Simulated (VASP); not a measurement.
# HgSe: band edges, masses and strain, part 2 of 3

Aim: the gap of HgSe, the masses at its band edges and their response to strain. The start is a cell from a database of measured crystal structures.

VASP 6.6.1, plane waves and PAW; the level of theory is named at each step.

Still holding for the runs below: The k-mesh is coarse for a metal.

So far. Step 3 (Bands on a dense mesh): At 1.8 GPa the cell is away from the equilibrium volume of this level: left free, it would expand.

## (4) Bands with spin-orbit coupling

This step: PBEsol, spin-orbit coupling; plane waves and PAW (Hg, Se) (VASP 6.6.1).

Spin-orbit coupling can split and shift the band edges, more so for heavy elements, so the bands are solved again with spinors.

INCAR

```
SYSTEM = HgSe
PREC = Accurate
ENCUT = 400
EDIFF = 1E-06
NELM = 100
ISMEAR = 0
SIGMA = 0.02
LREAL = .FALSE.
ALGO = Normal
GGA = PS
LNONCOLLINEAR = .TRUE.
MAGMOM = 0 0 0 0 0 0
NBANDS = 30
GGA_COMPAT = .FALSE.
LASPH = .TRUE.
LSORBIT = .TRUE.
LORBIT = 11
LWAVE = .FALSE.
LCHARG = .FALSE.
KPAR = 4
ISIF = 2
```

POSCAR

```
HgSe
1.0
    0.0000000000      3.0390000000      3.0390000000
    3.0390000000      0.0000000000      3.0390000000
    3.0390000000      3.0390000000      0.0000000000
Hg Se
1 1
Direct
    0.0000000000      0.0000000000      0.0000000000
    0.2500000000      0.2500000000      0.2500000000
```

KPOINTS

```
Automatic mesh
0
Gamma
8 8 8
0 0 0
```

KPOINTS_OPT

```
Line mode
16
Line-mode
Reciprocal
  0.00000000   0.00000000   0.00000000 GAMMA
  0.50000000   0.00000000   0.50000000 X

  0.50000000   0.00000000   0.50000000 X
  0.50000000   0.25000000   0.75000000 W

  0.50000000   0.25000000   0.75000000 W
  0.37500000   0.37500000   0.75000000 K

  0.37500000   0.37500000   0.75000000 K
  0.00000000   0.00000000   0.00000000 GAMMA

  0.00000000   0.00000000   0.00000000 GAMMA
  0.50000000   0.50000000   0.50000000 L

  0.50000000   0.50000000   0.50000000 L
  0.62500000   0.25000000   0.62500000 U

  0.62500000   0.25000000   0.62500000 U
  0.50000000   0.25000000   0.75000000 W

  0.50000000   0.25000000   0.75000000 W
  0.50000000   0.50000000   0.50000000 L

  0.50000000   0.50000000   0.50000000 L
  0.37500000   0.37500000   0.75000000 K

  0.62500000   0.25000000   0.62500000 U
  0.50000000   0.00000000   0.50000000 X
```

The projector-augmented-wave data sets are Hg and Se (PBE family, release 64).

Launch:

```bash
> mpirun -np 4 vasp_ncl
```

What it wrote:

```text
[... set-up lines as in an earlier step ...]
 entering main loop
       N       E                     dE             d eps       ncg     rms          rms(c)
DAV:   1     0.105487433600E+03    0.10549E+03   -0.71532E+03  2604   0.871E+02
DAV:   2    -0.282215601000E+00   -0.10577E+03   -0.10055E+03  2904   0.245E+02
DAV:   3    -0.538730648845E+01   -0.51051E+01   -0.50686E+01  3034   0.538E+01
DAV:   4    -0.541850527219E+01   -0.31199E-01   -0.31191E-01  2886   0.424E+00
DAV:   5    -0.541866840449E+01   -0.16313E-03   -0.16313E-03  3032   0.285E-01    0.968E+00
DAV:   6    -0.512031336579E+01    0.29836E+00   -0.46439E-01  3312   0.111E+01    0.721E+00
DAV:   7    -0.511122845569E+01    0.90849E-02   -0.18115E-01  2910   0.313E+00    0.299E+00
DAV:   8    -0.510830457253E+01    0.29239E-02   -0.24395E-02  2826   0.209E+00    0.861E-01
DAV:   9    -0.510807614754E+01    0.22842E-03   -0.11712E-03  3000   0.380E-01    0.141E-01
DAV:  10    -0.510798533567E+01    0.90812E-04   -0.78378E-04  2818   0.413E-01    0.462E-02
DAV:  11    -0.510797528760E+01    0.10048E-04   -0.10655E-04  2892   0.152E-01    0.247E-02
DAV:  12    -0.510798041440E+01   -0.51268E-05   -0.28676E-05  2844   0.605E-02    0.222E-02
DAV:  13    -0.510797917522E+01    0.12392E-05   -0.38374E-06  2904   0.271E-02    0.718E-03
DAV:  14    -0.510797909087E+01    0.84351E-07   -0.58923E-07  1968   0.544E-03
   1 F= -.51079791E+01 E0= -.51079571E+01  d E =-.440773E-04  mag=     0.0000    -0.0000    -0.0000
 Start KPOINTS_OPT (optional k-point list driver)
k-point batch [1-43\160]
       N       E                     dE             ncg
DAV:   1     0.129496972460E+04   -0.16354E+05     2588
DAV:   2    -0.325009170600E+04   -0.45451E+04     2928
DAV:   3    -0.345010756652E+04   -0.20002E+03     3128
DAV:   4    -0.345123589092E+04   -0.11283E+01     2952
DAV:   5    -0.345124193143E+04   -0.60405E-02     2994
DAV:   6    -0.345124199476E+04   -0.63330E-04     3038
DAV:   7    -0.345124199567E+04   -0.90937E-06     2364
[...]
k-point batch [130-160\160]
       N       E                     dE             ncg
DAV:   1     0.629538130277E+04   -0.14504E+05     1868
DAV:   2     0.303833061103E+04   -0.32571E+04     2132
DAV:   3     0.289322741813E+04   -0.14510E+03     2200
DAV:   4     0.289240212177E+04   -0.82530E+00     2130
DAV:   5     0.289239803808E+04   -0.40837E-02     2180
DAV:   6     0.289239800129E+04   -0.36787E-04     2166
DAV:   7     0.289239800087E+04   -0.41965E-06     1730
```

Wall time 2 min (4 MPI ranks of Intel Xeon Platinum 8488C (Sapphire Rapids), shared host); peak memory 1.3 GiB; 8 min of CPU time.

OUTCAR, selected parts (step 4):

```text
The static configuration has the point symmetry T_d .

 Found     43 irreducible k-points:

   k-points           NKPTS =     43   k-points in BZ     NKDIM =     43   number of bands    NBANDS=     30

   NELECT =      18.0000    total number of electrons

 E-fermi :   1.7090

 k-point     1 :       0.0000    0.0000    0.0000
  band No.  band energies     occupation
    ...
     12      -4.3990      1.00000
     13       0.5977      1.00000
     14       0.5977      1.00000
     15       1.4886      1.00000
     16       1.4886      1.00000
     17       1.7090      0.50000
     18       1.7090      0.50000
     19       1.7090      0.50000
     20       1.7090      0.50000
     21       6.1305      0.00000
    ...

 k-point     2 :       0.1250    0.0000    0.0000
  band No.  band energies     occupation
    ...
     14      -0.2621      1.00000
     15       1.3800      1.00000
     16       1.3800      1.00000
     17       1.5007      1.00000
     18       1.5975      1.00000
     19       2.2047      0.00000
     20       2.2047      0.00000
     21       6.2429      0.00000
     22       6.2429      0.00000
     23       7.1992      0.00000
    ...

  Total        0.4956901      0.4956901      0.4956901      0.0000000      0.0000000     -0.0000000
  in kB       14.1481193     14.1481193     14.1481193      0.0000000      0.0000000     -0.0000000
  external PRESSURE =      14.1481193 kB  Pullay stress =       0.0000000 kB

  FREE ENERGIE OF THE ION-ELECTRON SYSTEM (eV)
  ---------------------------------------------------
  free  energy   TOTEN  =        -5.1079790909 eV

  energy  without entropy=       -5.1079350136  energy(sigma->0) =       -5.10795705

 Spin-Orbit-Coupling matrix elements
 Ion:    1  E_soc:     -0.5823838
 Ion:    2  E_soc:     -0.0464305

 total charge
# of ion       s       p       d       tot
------------------------------------------
    1        0.714   0.430   9.381  10.525
    2        1.464   2.292   0.038   3.794
--------------------------------------------------
tot          2.179   2.721   9.418  14.318

 magnetization (x)
# of ion       s       p       d       tot
------------------------------------------
    1       -0.000   0.000  -0.000   0.000
    2        0.000   0.000   0.000   0.000
--------------------------------------------------
tot          0.000   0.000  -0.000   0.000

 magnetization (y)
# of ion       s       p       d       tot
------------------------------------------
    1       -0.000   0.000   0.000   0.000
    2       -0.000  -0.000   0.000  -0.000
--------------------------------------------------
tot         -0.000  -0.000   0.000  -0.000

 magnetization (z)
# of ion       s       p       d       tot
------------------------------------------
    1       -0.000  -0.000  -0.000  -0.000
    2       -0.000   0.000  -0.000   0.000
--------------------------------------------------
tot         -0.000   0.000  -0.000  -0.000

[... 7 parts as in an earlier step ...]

[... 6 further parts left out ...]
```

LASPH is switched on together with spin-orbit coupling, so the change from the scalar run holds both.

Numbers from this step:

```
SCF cycles           : 14
bands                : 30
irreducible k-points : 43
free energy (TOTEN)  : -5.108 eV
Fermi energy         : 1.709 eV
pressure             : 1.415 GPa
```

The spin moment in the PAW sphere vanishes on all atoms.

On-site spin-orbit energy by atom:

```csv
atom,on-site spin-orbit energy (eV)
Hg1,-0.582
Se2,-0.046
```

Electronic bands along the path, in eV, zero at the Fermi level; # counts the bands kept:

```csv
point,#13,#14,#15,#16,#17,#18,#19,#20
Γ,-0.22,-0.22,0.00,0.00,0.00,0.00,4.42,4.42
0.53 of the way,-1.52,-1.52,-1.46,-1.46,2.28,2.28,3.25,3.25
X,-2.44,-2.44,-2.44,-2.44,2.64,2.64,2.77,2.77
0.47 of the way,-2.75,-2.58,-2.51,-2.43,2.95,3.05,3.33,3.49
W,-3.03,-2.77,-2.60,-2.46,3.42,3.62,4.90,4.98
0.53 of the way,-3.08,-2.88,-2.31,-2.16,3.08,3.19,4.40,4.47
K,-3.12,-2.94,-2.04,-1.96,2.74,2.81,4.30,4.31
0.47 of the way,-2.02,-1.92,-0.78,-0.65,1.91,1.93,4.84,5.26
Γ,-0.22,-0.22,0.00,0.00,0.00,0.00,4.42,4.42
0.47 of the way,-0.64,-0.64,-0.53,-0.40,0.88,0.88,4.91,4.91
L,-1.17,-1.17,-0.99,-0.99,0.93,0.93,5.76,5.76
0.47 of the way,-2.30,-2.15,-1.43,-1.35,2.11,2.12,5.08,5.23
U,-3.12,-2.94,-2.04,-1.96,2.74,2.81,4.30,4.31
0.47 of the way,-3.08,-2.88,-2.31,-2.16,3.08,3.19,4.40,4.47
W,-3.03,-2.77,-2.60,-2.46,3.42,3.62,4.90,4.98
0.53 of the way,-2.47,-2.32,-1.63,-1.47,2.38,2.41,5.03,5.18
L,-1.17,-1.17,-0.99,-0.99,0.93,0.93,5.76,5.76
0.47 of the way,-2.30,-2.15,-1.43,-1.35,2.11,2.12,5.08,5.23
K,-3.12,-2.94,-2.04,-1.96,2.74,2.81,4.30,4.31
jump to U,-3.12,-2.94,-2.04,-1.96,2.74,2.81,4.30,4.31
0.53 of the way,-2.74,-2.58,-2.36,-2.32,2.68,2.73,3.16,3.25
X,-2.44,-2.44,-2.44,-2.44,2.64,2.64,2.77,2.77
```

Of the projections kept (Hg, Se), the largest for each band there; the rest of the weight can lie on other orbitals:

```csv
point,#13,#14,#15,#16,#17,#18,#19,#20
Γ,Se 0.65,Se 0.65,Se 0.73,Se 0.73,Se 0.73,Se 0.73,Hg 0.78,Hg 0.78
X,Se 0.66,Se 0.66,Se 0.73,Se 0.73,Hg 0.58,Hg 0.58,Hg 0.70,Hg 0.70
W,Se 0.67,Se 0.74,Se 0.61,Se 0.52,Se 0.56,Se 0.57,Se 0.61,Se 0.61
K,Se 0.60,Se 0.59,Se 0.69,Se 0.67,Hg 0.56,Hg 0.58,Se 0.57,Se 0.55
Γ,Se 0.65,Se 0.65,Se 0.73,Se 0.73,Se 0.73,Se 0.73,Hg 0.78,Hg 0.78
L,Se 0.64,Se 0.64,Se 0.73,Se 0.73,Hg 0.64,Hg 0.64,Hg 0.66,Hg 0.66
```

## (5) Orbitals for bands with HSE06

This step: PBE; plane waves and PAW (Hg, Se) (VASP 6.6.1).

The hybrid starts from PBE orbitals, which saves many expensive cycles.

INCAR

```
SYSTEM = HgSe
PREC = Accurate
ENCUT = 400
EDIFF = 1E-05
NELM = 100
ISMEAR = 0
SIGMA = 0.02
LREAL = .FALSE.
ALGO = Normal
GGA = PE
NBANDS = 15
LORBIT = 11
LWAVE = .TRUE.
LCHARG = .FALSE.
KPAR = 4
```

POSCAR is that of step 4.

KPOINTS

```
Automatic mesh
0
Gamma
4 4 4
0 0 0
```

Launch:

```bash
> mpirun -np 4 vasp_std
```

What it wrote:

```text
[banner, memory and clock lines left out]
running    4 mpi-ranks, on    1 nodes
 distrk:  each k-point on    1 cores,    4 groups
 distr:  one band on    1 cores,    1 groups

 POSCAR found type information on POSCAR HgSe
 POSCAR found :  2 types and       2 ions
 LDA part: xc-table for (Slater+PW92), standard interpolation
 POSCAR, INCAR and KPOINTS ok, starting setup
 FFT: planning ... GRIDC
 FFT: planning ... GRID_SOFT
 FFT: planning ... GRID
 WAVECAR not read
 entering main loop
       N       E                     dE             d eps       ncg     rms          rms(c)
DAV:   1     0.101535798756E+03    0.10154E+03   -0.76331E+03   240   0.874E+02
DAV:   2    -0.611175624269E+00   -0.10215E+03   -0.96176E+02   268   0.236E+02
DAV:   3    -0.424934288155E+01   -0.36382E+01   -0.36269E+01   324   0.463E+01
DAV:   4    -0.426238865399E+01   -0.13046E-01   -0.13045E-01   261   0.288E+00
DAV:   5    -0.426245445861E+01   -0.65805E-04   -0.65804E-04   338   0.189E-01    0.813E+00
DAV:   6    -0.395215808440E+01    0.31030E+00   -0.53629E-01   323   0.106E+01    0.632E+00
DAV:   7    -0.393975878036E+01    0.12399E-01   -0.13954E-01   247   0.275E+00    0.274E+00
DAV:   8    -0.393905963187E+01    0.69915E-03   -0.17576E-02   282   0.169E+00    0.223E-01
DAV:   9    -0.393889387967E+01    0.16575E-03   -0.19497E-03   268   0.646E-01    0.881E-02
DAV:  10    -0.393890270887E+01   -0.88292E-05   -0.17590E-04   282   0.174E-01    0.321E-02
DAV:  11    -0.393892209386E+01   -0.19385E-04   -0.64619E-05   247   0.842E-02    0.217E-02
DAV:  12    -0.393891978703E+01    0.23068E-05   -0.11901E-05   176   0.506E-02
   1 F= -.39389198E+01 E0= -.39386788E+01  d E =-.482070E-03
 writing wavefunctions
```

Elapsed: 4.2 s, on 4 MPI ranks; peak memory 0.57 GiB.

From OUTCAR (step 5):

```text
   k-points           NKPTS =      8   k-points in BZ     NKDIM =      8   number of bands    NBANDS=     15

   NELECT =      18.0000    total number of electrons

 E-fermi :   1.8019

 k-point     1 :       0.0000    0.0000    0.0000
  band No.  band energies     occupation
    ...
      6      -4.6699      2.00000
      7       0.8462      2.00000
      8       1.7958      1.33333
      9       1.7958      1.33333
     10       1.7958      1.33333
     11       7.2642      0.00000
     12       7.2642      0.00000
     13       7.2642      0.00000
     14      10.3060      0.00000
     15      13.0995      0.00000

  Total        1.8867968      1.8867968      1.8867968      0.0000000      0.0000000     -0.0000000
  in kB       53.8534613     53.8534613     53.8534613      0.0000000      0.0000000     -0.0000000
  external PRESSURE =      53.8534613 kB  Pullay stress =       0.0000000 kB

 POSITION                                       TOTAL-FORCE (eV/Angst)
 -----------------------------------------------------------------------------------
      0.00000      0.00000      0.00000        -0.000000     -0.000000     -0.000000
      1.51950      1.51950      1.51950         0.000000      0.000000      0.000000
 -----------------------------------------------------------------------------------
    total drift:                               -0.000000     -0.000000     -0.000000

  FREE ENERGIE OF THE ION-ELECTRON SYSTEM (eV)
  ---------------------------------------------------
  free  energy   TOTEN  =        -3.9389197870 eV

  energy  without entropy=       -3.9384377173  energy(sigma->0) =       -3.93867875

[... 6 parts as in an earlier step ...]

[... 10 further parts left out ...]
```

This step gave:

| Item | Value |
| --- | --- |
| SCF cycles | 12 |
| bands | 15 |
| irreducible k-points | 8 |
| free energy (TOTEN) | -3.939 eV |
| energy at zero smearing | -3.939 eV |
| Fermi energy | 1.802 eV |
| pressure | 5.385 GPa |

The run ends at a pressure of 5.39 GPa.

(Part 2 of 3 ends here.)

[Lines on the potential files, build, host, timing and source positions are cut from VASP's logs without a mark.]

[Logs are printed without paths, hosts, clocks, repeated set-up lines and the standing remarks that a program may print on its own settings, such as how far it seeks lower states.]

[Hosts, paths, dates, database ids (printed as entryN), source tags and the programs' standing remarks are cut or masked in the printed files.]

[In band tables of VASP the shares of atoms and orbitals are scaled to a sum of 1 inside the atoms' spheres.]
